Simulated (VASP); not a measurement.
# Ni3Pt (Pm-3m) in VASP: further runs

Runs on Ni3Pt. Level: r2SCAN. Tasks: single point.

Program: VASP 6.6.1. These are calculated values, not measurements. Logs are shortened: lines on timing, memory, paths and dates and some standing lists are left out, and cuts for length are marked.

### Step 1. The cell of the first run

Symmetry: Pm-3m, No. 221, cubic system. The conventional cell has a = 3.549 Å, b = 3.549 Å, c = 3.549 Å, α = 90.00°, β = 90.00°, γ = 90.00°. Ni (site symmetry 4/mmm) has 8 Ni at 2.51 Å and 4 Pt at 2.51 Å within 3.3 Å. Within 3.3 Å of Pt (site symmetry m-3m) lie 12 Ni at 2.51 Å.

### Step 2. Single point, r2SCAN, collinear spin, ferromagnetic start (11.17 Å³/atom)

The input, POSCAR:

```
Ni3Pt
1.0
    3.5488934283      0.0000000000      0.0000000000
    0.0000000000      3.5488934283      0.0000000000
    0.0000000000      0.0000000000      3.5488934283
Ni Pt
3 1
Direct
    0.5000000000      0.0000000000      0.5000000000
    0.0000000000      0.5000000000      0.5000000000
    0.5000000000      0.5000000000      0.0000000000
    0.0000000000      0.0000000000      0.0000000000
```

The input, INCAR.step1:

```
PREC     = Accurate       # precision mode
ENCUT    = 520            # plane-wave cutoff, eV
ISMEAR   = 0              # smearing method
SIGMA    = 0.1            # smearing width, eV
LREAL    = False          # projectors in reciprocal space
LASPH    = True           # aspherical terms in the spheres
NELM     = 150            # most SCF steps
ISPIN    = 2              # spin polarisation
MAGMOM   = 1 1 1 0.4      # initial moments
LMAXMIX  = 4              # l up to which the mixer works
NBANDS   = 32             # bands
GGA      = PE             # functional
ALGO     = Normal         # electronic algorithm
EDIFF    = 1E-4           # SCF threshold, eV
LWAVE    = True           # write WAVECAR
LCHARG   = False          # write CHGCAR
```

The input, INCAR.step2:

```
PREC     = Accurate       # precision mode
ENCUT    = 520            # plane-wave cutoff, eV
EDIFF    = 1E-7           # SCF threshold, eV
ISMEAR   = 0              # smearing method
SIGMA    = 0.1            # smearing width, eV
LREAL    = False          # projectors in reciprocal space
LASPH    = True           # aspherical terms in the spheres
NELM     = 150            # most SCF steps
ALGO     = Normal         # electronic algorithm
ISIF     = 2              # what is computed and relaxed
LWAVE    = False          # write WAVECAR
LCHARG   = False          # write CHGCAR
ISPIN    = 2              # spin polarisation
MAGMOM   = 1 1 1 0.4      # initial moments
LORBIT   = 11             # projections on sites
LMAXMIX  = 4              # l up to which the mixer works
METAGGA  = R2SCAN         # meta-GGA
LMIXTAU  = True         
NBANDS   = 32             # bands
ISTART   = 1
```

The input, KPOINTS:

```
Automatic mesh
0
Gamma
  12 12 12
```

Potentials or basis: VASP PAW PBE potentials, release 64 (Ni, Pt).

Command:

```sh
$ cat potpaw_PBE.64/Ni/POTCAR potpaw_PBE.64/Pt/POTCAR > POTCAR
$ cp INCAR.step1 INCAR
$ mpirun -np 1 vasp_std > vasp.out
$ cp INCAR.step2 INCAR
$ mpirun -np 1 vasp_std > vasp.out
```

OUTCAR:

```text
PREC = Accurate
   ENCUT = 520
   EDIFF = 1E-7
   ISMEAR = 0
   LREAL = False
   LASPH = True
   NELM = 150
   ISIF = 2
   ISPIN = 2
   LORBIT = 11
   METAGGA = R2SCAN
   ISTART = 1

 ion  position               nearest neighbor table
   1  0.500  0.000  0.500-   2 2.51   3 2.51   4 2.51   3 2.51   4 2.51   2 2.51   3 2.51   3 2.51
                             2 2.51   4 2.51   4 2.51   2 2.51
   2  0.000  0.500  0.500-   1 2.51   3 2.51   4 2.51   3 2.51   4 2.51   1 2.51   4 2.51   4 2.51
                             1 2.51   3 2.51   3 2.51   1 2.51
   3  0.500  0.500  0.000-   1 2.51   2 2.51   4 2.51   1 2.51   2 2.51   1 2.51   4 2.51   1 2.51
                             2 2.51   4 2.51   2 2.51   4 2.51
   4  0.000  0.000  0.000-   1 2.51   2 2.51   3 2.51   1 2.51   2 2.51   2 2.51   3 2.51   2 2.51
                             1 2.51   3 2.51   1 2.51   3 2.51

  LATTYP: Found a simple cubic cell.
 ALAT       =     3.5488934283

  Lattice vectors:

 A1 = (   3.5488934283,   0.0000000000,   0.0000000000)
 A2 = (   0.0000000000,   3.5488934283,   0.0000000000)
 A3 = (   0.0000000000,   0.0000000000,   3.5488934283)

Analysis of symmetry for initial positions (statically):
=====================================================================
 Subroutine PRICEL returns:
 Original cell was already a primitive cell.

 Routine SETGRP: Setting up the symmetry group for a
 simple cubic supercell.

 Subroutine GETGRP returns: Found 48 space group operations
 (whereof 48 operations were pure point group operations)
 out of a pool of 48 trial point group operations.

The static configuration has the point symmetry O_h .

Analysis of symmetry for dynamics (positions and initial velocities):
=====================================================================
 Subroutine PRICEL returns:
 Original cell was already a primitive cell.

 Routine SETGRP: Setting up the symmetry group for a
 simple cubic supercell.

 Subroutine GETGRP returns: Found 48 space group operations
 (whereof 48 operations were pure point group operations)
 out of a pool of 48 trial point group operations.

The dynamic configuration has the point symmetry O_h .

Analysis of structural, dynamic, and magnetic symmetry:
=====================================================================
 Subroutine PRICEL returns:
 Original cell was already a primitive cell.

 Routine SETGRP: Setting up the symmetry group for a
 simple cubic supercell.

 Subroutine GETGRP returns: Found 48 space group operations
 (whereof 48 operations were pure point group operations)
 out of a pool of 48 trial point group operations.

The overall configuration has the point symmetry O_h .

 Subroutine INISYM returns: Found 48 space group operations
 (whereof 48 operations are pure point group operations),
 and found     1 'primitive' translations

----------------------------------------------------------------------------------------

                                     Primitive cell

  volume of cell :      44.6971

  direct lattice vectors                    reciprocal lattice vectors
     3.548893428  0.000000000  0.000000000     0.281777974  0.000000000  0.000000000
     0.000000000  3.548893428  0.000000000     0.000000000  0.281777974  0.000000000
     0.000000000  0.000000000  3.548893428     0.000000000  0.000000000  0.281777974

  length of vectors
     3.548893428  3.548893428  3.548893428     0.281777974  0.281777974  0.281777974

  position of ions in fractional coordinates (direct lattice)
     0.500000000  0.000000000  0.500000000
     0.000000000  0.500000000  0.500000000
     0.500000000  0.500000000  0.000000000
     0.000000000  0.000000000  0.000000000

  ion indices of the primitive-cell ions
   primitive index   ion index
                 1           1
                 2           2
                 3           3
                 4           4

----------------------------------------------------------------------------------------

 KPOINTS: Automatic mesh

Automatic generation of k-mesh.
 Grid dimensions read from file:
 generate k-points for:   12   12   12

 Generating k-lattice:

  Cartesian coordinates                     Fractional coordinates (reciprocal lattice)
     0.023481498  0.000000000  0.000000000     0.083333333  0.000000000  0.000000000
     0.000000000  0.023481498  0.000000000     0.000000000  0.083333333  0.000000000
     0.000000000  0.000000000  0.023481498     0.000000000  0.000000000  0.083333333

  Length of vectors
     0.023481498  0.023481498  0.023481498

  Shift w.r.t. Gamma in fractional coordinates (k-lattice)
     0.000000000  0.000000000  0.000000000

 Subroutine IBZKPT returns following result:
 ===========================================

 Found     84 irreducible k-points:

 Following reciprocal coordinates:
            Coordinates               Weight
  0.000000  0.000000  0.000000      1.000000
  0.083333  0.000000  0.000000      6.000000
  0.166667  0.000000  0.000000      6.000000
  0.250000  0.000000  0.000000      6.000000
  0.333333  0.000000  0.000000      6.000000
  0.416667  0.000000  0.000000      6.000000
[... 16 lines left out ...]
  0.333333  0.333333  0.000000     12.000000
  0.416667  0.333333  0.000000     24.000000
 [... further k-points ...]
   k-points           NKPTS =     84   k-points in BZ     NKDIM =     84   number of bands    NBANDS=     32
   number of dos      NEDOS =    301   number of ions     NIONS =      4
   total plane-waves  NPLWV =  21952
   dimension x,y,z NGX =    28 NGY =   28 NGZ =   28
   dimension x,y,z NGXF=    56 NGYF=   56 NGZF=   56
   ions per type =               3   1
   NGX,Y,Z   is equivalent  to a cutoff of  13.12, 13.12, 13.12 a.u.
   NGXF,Y,Z  is equivalent  to a cutoff of  26.23, 26.23, 26.23 a.u.
 SYSTEM =  unknown system
   PREC   = accura    normal or accurate (medium, high low for compatibility)
   ISTART =      1    job   : 0-new  1-cont  2-samecut
   ICHARG =      0    charge: 1-file 2-atom 10-const
   ISPIN  =      2    spin polarized calculation?
   LNONCOLLINEAR =      F non collinear calculations
   LSORBIT =      F    spin-orbit coupling
   LASPH  =      T    aspherical Exc in radial PAW
   ENCUT  =  520.0 eV  38.22 Ry    6.18 a.u.   6.60  6.60  6.60*2*pi/ulx,y,z
   NELM   =    150;   NELMIN=  2; NELMDL=  0     # of ELM steps
   EDIFF  = 0.1E-06   stopping-criterion for ELM
   LREAL  =      F    real-space projection
   EDIFFG = 0.1E-05   stopping-criterion for IOM
   NSW    =      0    number of steps for IOM
   IBRION =     -1    ionic relax: 0-MD 1-quasi-New 2-CG
   NFREE  =      0    steps in history (QN), initial steepest desc. (CG)
   ISIF   =      2    stress and relaxation
   ISYM   =      2    0-nonsym 1-usesym 2-fastsym
   POTIM  = 0.5000    time-step for ionic-motion
   TEBEG  =    0.0;   TEEND  =   0.0 temperature during run
   PSTRESS=    0.0 pullay stress
   NELECT =      40.0000    total number of electrons
   NUPDOWN=      -1.0000    fix difference up-down
   EMIN   =  10.00;   EMAX   =-10.00  energy-range for DOS
   EFERMI =   0.00;   METHOD = LEGACY
   ISMEAR =     0;   SIGMA  =   0.10  broadening in eV -4-tet -1-fermi 0-gaus
   EFERMI_NEDOS =   21; number of points for ismear=-14 and -15
   IALGO  =     38    algorithm
   IMIX   =      4    mixing-type and parameters
     AMIX     =   0.40;   BMIX     =  1.00
     AMIX_MAG =   1.60;   BMIX_MAG =  1.00
  volume/ion in A,a.u.               =      11.17        75.41
  Fermi-wavevector in a.u.,A,eV,Ry     =   1.577618  2.981266 33.863251  2.488879
  Thomas-Fermi vector in A             =   2.678273
   LORBIT       =     11    0 simple, 1 ext, 2 COOP (PROOUT), +10 PAW based schemes
   METAGGA = R2SCAN    functional components
   LHFCALC =     F    Hartree Fock is set to
   AEXX    =    0.0000 exact exchange contribution
   IVDW    =     0    specifies the selected vdW correction
   LEPSILON=     F    determine dielectric tensor
   LRPA    =     F    only Hartree local field effects (RPA)
 spin polarized calculation
 Gauss-broadening in eV      SIGMA  =   0.10
  energy-cutoff  :      520.00
  volume of cell :       44.70
 maximum number of plane-waves:      1228
 NGX is ok and might be reduce to    28
   NGX = 13   NGY = 13   NGZ = 13

 number of electron      39.9999996 magnetization       2.7167511

 Free energy of the ion-electron system (eV)
  ---------------------------------------------------
  ext. energy  EPLUGINS =         0.00000000
  ---------------------------------------------------
  free energy    TOTEN  =       -87.57392444 eV

  energy without entropy =      -87.54951565  energy(sigma->0) =      -87.56172005

 E-fermi :  10.9444     XC(G=0): -14.9018

 val. band max:       10.9434096319   @ k =   0.3333   0.1667   0.0833
 cond. band min:      10.9453943520   @ k =   0.0833   0.0833   0.0833
 fundamental gap:      0.0019847201
 Fermi energy:        10.9443657665

 spin component 1

 k-point     1 :       0.0000    0.0000    0.0000
  band No.  band energies     occupation
      1       0.5702      1.00000
      2       4.0334      1.00000
      3       4.0334      1.00000
      4       4.9747      1.00000
      5       4.9747      1.00000
      6       4.9747      1.00000
[... 829 lines left out ...]
     31      27.2231      0.00000
     32      27.7587      0.00000

 [... further k-points ...]

 spin component 2

 k-point     1 :       0.0000    0.0000    0.0000
  band No.  band energies     occupation
      1       0.4042      1.00000
      2       4.2532      1.00000
      3       4.2532      1.00000
      4       5.6586      1.00000
      5       5.6586      1.00000
      6       5.6586      1.00000
[... 829 lines left out ...]
     31      27.4040      0.00000
     32      27.9624      0.00000

 [... further k-points ...]

------------------------ aborting loop because EDIFF is reached ----------------------------------------

  FORCE on cell =-STRESS in cart. coord.  units (eV):
  Direction    XX          YY          ZZ          XY          YZ          ZX
  --------------------------------------------------------------------------------------
  -------------------------------------------------------------------------------------
  Total        4.6677744      4.6677744      4.6677744     -0.0000000      0.0000000      0.0000000
  in kB      167.3175779    167.3175779    167.3175779     -0.0000000      0.0000000      0.0000000
  external PRESSURE =     167.3175779 kB  Pullay stress =       0.0000000 kB

 VOLUME and BASIS-vectors are now :
 -----------------------------------------------------------------------------
  energy-cutoff  :      520.00
  volume of cell :       44.70
      direct lattice vectors                 reciprocal lattice vectors
     3.548893428  0.000000000  0.000000000     0.281777974  0.000000000  0.000000000
     0.000000000  3.548893428  0.000000000     0.000000000  0.281777974  0.000000000
     0.000000000  0.000000000  3.548893428     0.000000000  0.000000000  0.281777974

 POSITION                                       TOTAL-FORCE (eV/Angst)
 -----------------------------------------------------------------------------------
      1.77445      0.00000      1.77445         0.000000      0.000000      0.000000
      0.00000      1.77445      1.77445         0.000000      0.000000      0.000000
      1.77445      1.77445      0.00000         0.000000      0.000000      0.000000
      0.00000      0.00000      0.00000         0.000000      0.000000      0.000000
 -----------------------------------------------------------------------------------
    total drift:                                0.000000      0.000000      0.000000

  FREE ENERGIE OF THE ION-ELECTRON SYSTEM (eV)
  ---------------------------------------------------
  free  energy   TOTEN  =       -87.5739244394 eV

  energy  without entropy=      -87.5495156509  energy(sigma->0) =      -87.56172005

 total charge

# of ion       s       p       d       tot
------------------------------------------
    1        0.513   0.569   8.354   9.436
    2        0.513   0.569   8.354   9.436
    3        0.513   0.569   8.354   9.436
    4        0.787   0.746   8.139   9.672
--------------------------------------------------
tot          2.325   2.453  33.202  37.979

 magnetization (x)

# of ion       s       p       d       tot
------------------------------------------
    1       -0.006  -0.029   0.843   0.808
    2       -0.006  -0.029   0.843   0.808
    3       -0.006  -0.029   0.843   0.808
    4       -0.009  -0.052   0.397   0.336
--------------------------------------------------
tot         -0.027  -0.139   2.925   2.760
```

Wall time 14 min (1 thread of Intel Xeon 6975P-C (Granite Rapids), shared host); peak memory 0.31 GiB.

Results:

| Item | Value |
| --- | --- |
| Free energy | -87.5739 eV |
| Pressure | 16.7 GPa |
| Net moment | 2.72 μB per cell |
| Site moments | Ni +0.81; Pt +0.34 μB |
| Valence electrons inside the program's atomic spheres | Ni 9.44; Pt 9.67 |

Caveat: the cell stands under pressure; the PAW data sets were made with another functional, which shifts forces and pressure a little; spin-orbit coupling is left out, which moves the levels of the heavy elements.

### Step 3. Single point, r2SCAN, collinear spin, ferromagnetic start

This run uses another cell than the first one, of 11.89 Å³/atom.

The input, POSCAR:

```
Ni3Pt
1.0
    3.6228498921      0.0000000000      0.0000000000
    0.0000000000      3.6228498921      0.0000000000
    0.0000000000      0.0000000000      3.6228498921
Ni Pt
3 1
Direct
    0.5000000000      0.0000000000      0.5000000000
    0.0000000000      0.5000000000      0.5000000000
    0.5000000000      0.5000000000      0.0000000000
    0.0000000000      0.0000000000      0.0000000000
```

The input, INCAR.step1:

```
SYSTEM = Ni3Pt
PREC     = Accurate       ! precision mode
ENCUT    = 520            ! plane-wave cutoff, eV
ISMEAR   = 0              ! smearing method
SIGMA    = 0.1            ! smearing width, eV
LREAL    = .False.        ! projectors in reciprocal space
LASPH    = .True.         ! aspherical terms in the spheres
NELM     = 150            ! most SCF steps
ISPIN    = 2              ! spin polarisation
MAGMOM   = 1.01 1.01 1.01 0.4 ! initial moments
LMAXMIX  = 4              ! l up to which the mixer works
NBANDS   = 32             ! bands
GGA      = PE             ! functional
ALGO     = Normal         ! electronic algorithm
EDIFF    = 1E-4           ! SCF threshold, eV
LWAVE    = .True.         ! write WAVECAR
LCHARG   = .False.        ! write CHGCAR
```

The input, INCAR.step2:

```
SYSTEM = Ni3Pt
PREC     = Accurate       ! precision mode
ENCUT    = 520            ! plane-wave cutoff, eV
EDIFF    = 1E-6           ! SCF threshold, eV
ISMEAR   = 0              ! smearing method
SIGMA    = 0.1            ! smearing width, eV
LREAL    = .False.        ! projectors in reciprocal space
LASPH    = .True.         ! aspherical terms in the spheres
NELM     = 150            ! most SCF steps
ALGO     = Normal         ! electronic algorithm
ISIF     = 2              ! what is computed and relaxed
LWAVE    = .False.        ! write WAVECAR
LCHARG   = .False.        ! write CHGCAR
ISPIN    = 2              ! spin polarisation
MAGMOM   = 1.01 1.01 1.01 0.4 ! initial moments
LORBIT   = 11             ! projections on sites
LMAXMIX  = 4              ! l up to which the mixer works
METAGGA  = R2SCAN         ! meta-GGA
LMIXTAU  = .True.       
NBANDS   = 32             ! bands
ISTART   = 1
```

The input, KPOINTS:

```
Automatic mesh
0
Gamma
  12 12 12
  0 0 0
```

Potentials or basis: VASP PAW PBE potentials, release 64 (Ni, Pt).

Command:

```sh
$ cat potpaw_PBE.64/Ni/POTCAR potpaw_PBE.64/Pt/POTCAR > POTCAR
$ cp INCAR.step1 INCAR
$ mpirun -np 1 vasp_std > vasp.out
$ cp INCAR.step2 INCAR
$ mpirun -np 1 vasp_std > vasp.out
```

Run time: 6.7 min. Hardware: 1 thread of Intel Xeon 6975P-C (Granite Rapids), shared host; peak memory 0.32 GiB.

Results (log left out):

| Property | Result |
| --- | --- |
| Free energy | -87.7190 eV |
| Pressure | 0.3 GPa |
| Net moment | 2.82 μB per cell |
| Site moments | Ni +0.85; Pt +0.33 μB |
| Valence electrons inside the program's atomic spheres | Ni 9.31; Pt 9.52 |

Levels at points of the mesh, in eV from the Fermi level:
Spin up:
| k point | band 18 | band 19 | band 20 | band 21 | band 22 | band 23 | band 24 | band 25 |
| --- | --- | --- | --- | --- | --- | --- | --- | --- |
| (0.00, 0.00, 0.00) | -0.66 | -0.36 | -0.36 | -0.36 | 2.29 | 2.29 | 2.29 | 8.34 |
| (0.50, 0.00, 0.00) | -1.75 | -1.49 | -1.19 | -1.15 | -0.40 | 7.56 | 7.56 | 8.69 |
| (0.50, 0.50, 0.00) | -2.00 | -1.82 | -1.82 | 0.34 | 0.34 | 0.86 | 2.11 | 10.46 |
| (0.50, 0.50, 0.50) | -0.77 | -0.77 | -0.77 | -0.57 | -0.32 | -0.32 | -0.32 | 4.30 |
Spin down:
```
           k point  band 15  band 16  band 17  band 18  band 19  band 20  band 21  band 22
(0.00, 0.00, 0.00)     0.08     0.37     0.37     0.37     1.03     1.03     1.03     2.09
(0.50, 0.00, 0.00)    -0.91    -0.91    -0.70    -0.70    -0.59    -0.51     0.37     1.01
(0.50, 0.50, 0.00)    -1.35    -1.35    -0.59    -0.59    -0.52    -0.47     1.29     1.29
(0.50, 0.50, 0.50)    -0.47    -0.47     0.01     0.01     0.01     0.31     0.31     0.31
```

Caveat: the PAW data sets were made with another functional, which shifts forces and pressure a little; spin-orbit coupling is left out, which moves the levels of the heavy elements.
